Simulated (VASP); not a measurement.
# InP: relaxation of the cell

InP, F-43m (no. 216), 2 atoms in the cell. PBEsol; PAW potentials In_d, P (PBE set).

## Input

INCAR.step1:
```
SYSTEM = InP
ALGO = Normal ; EDIFF = 1E-8
EDIFFG = -0.005 ; ENCUT = 460
GGA = PS ; IBRION = 2
ISIF = 3 ; ISMEAR = 0
KPAR = 8 ; LASPH = .True.
LCHARG = .False. ; LREAL = .False.
LWAVE = .False. ; NELM = 120
NSW = 60 ; PREC = Accurate
SIGMA = 0.02
```

INCAR.step2, as INCAR.step1 but for:
```
- EDIFFG = -0.005
- IBRION = 2
+ EDIFFG = -0.001
+ IBRION = 1
```

KPOINTS:
```
k-points
0
Gamma
  10 10 10
```

POSCAR.step1:
```
InP
1.0
    0.0000000000      2.9305000000      2.9305000000
    2.9305000000      0.0000000000      2.9305000000
    2.9305000000      2.9305000000      0.0000000000
In P
1 1
Direct
    0.0000000000      0.0000000000      0.0000000000
    0.7500000000      0.7500000000      0.7500000000
```

Commands (each step's output is kept before the next begins):
```
cat potpaw_PBE.64/In_d/POTCAR potpaw_PBE.64/P/POTCAR > POTCAR
cp INCAR.step1 INCAR
cp POSCAR.step1 POSCAR
mpirun -np 8 vasp_std > vasp.out
cp CONTCAR POSCAR
cp INCAR.step2 INCAR
mpirun -np 8 vasp_std > vasp.out
```

## Result

- Volume (A^3): 50.796
- Pressure left (GPa): 0.00
- Ionic steps: 4
- SCF steps in all: 50

Ionic steps (each pass sets up its plane waves anew for its first cell):

| Pass | Step | Energy (eV) | Volume (A^3/atom) | Pressure (GPa) | SCF steps |
|---|---|---|---|---|---|
| 1 | 1 | -9.15585 | 25.1666 | 0.62 | 16 |
| 1 | 2 | -9.15648 | 25.5254 | -0.32 | 10 |
| 1 | 3 | -9.15674 | 25.3978 | 0.00 | 9 |
| 2 | 4 | -9.15679 | 25.3978 | 0.00 | 15 |

The volume after each pass is 25.3978, 25.3978 A^3/atom.

VASP 6.6.1 took 31 s on 8 cores (Intel Xeon Platinum 8488C (Sapphire Rapids)), a shared host.
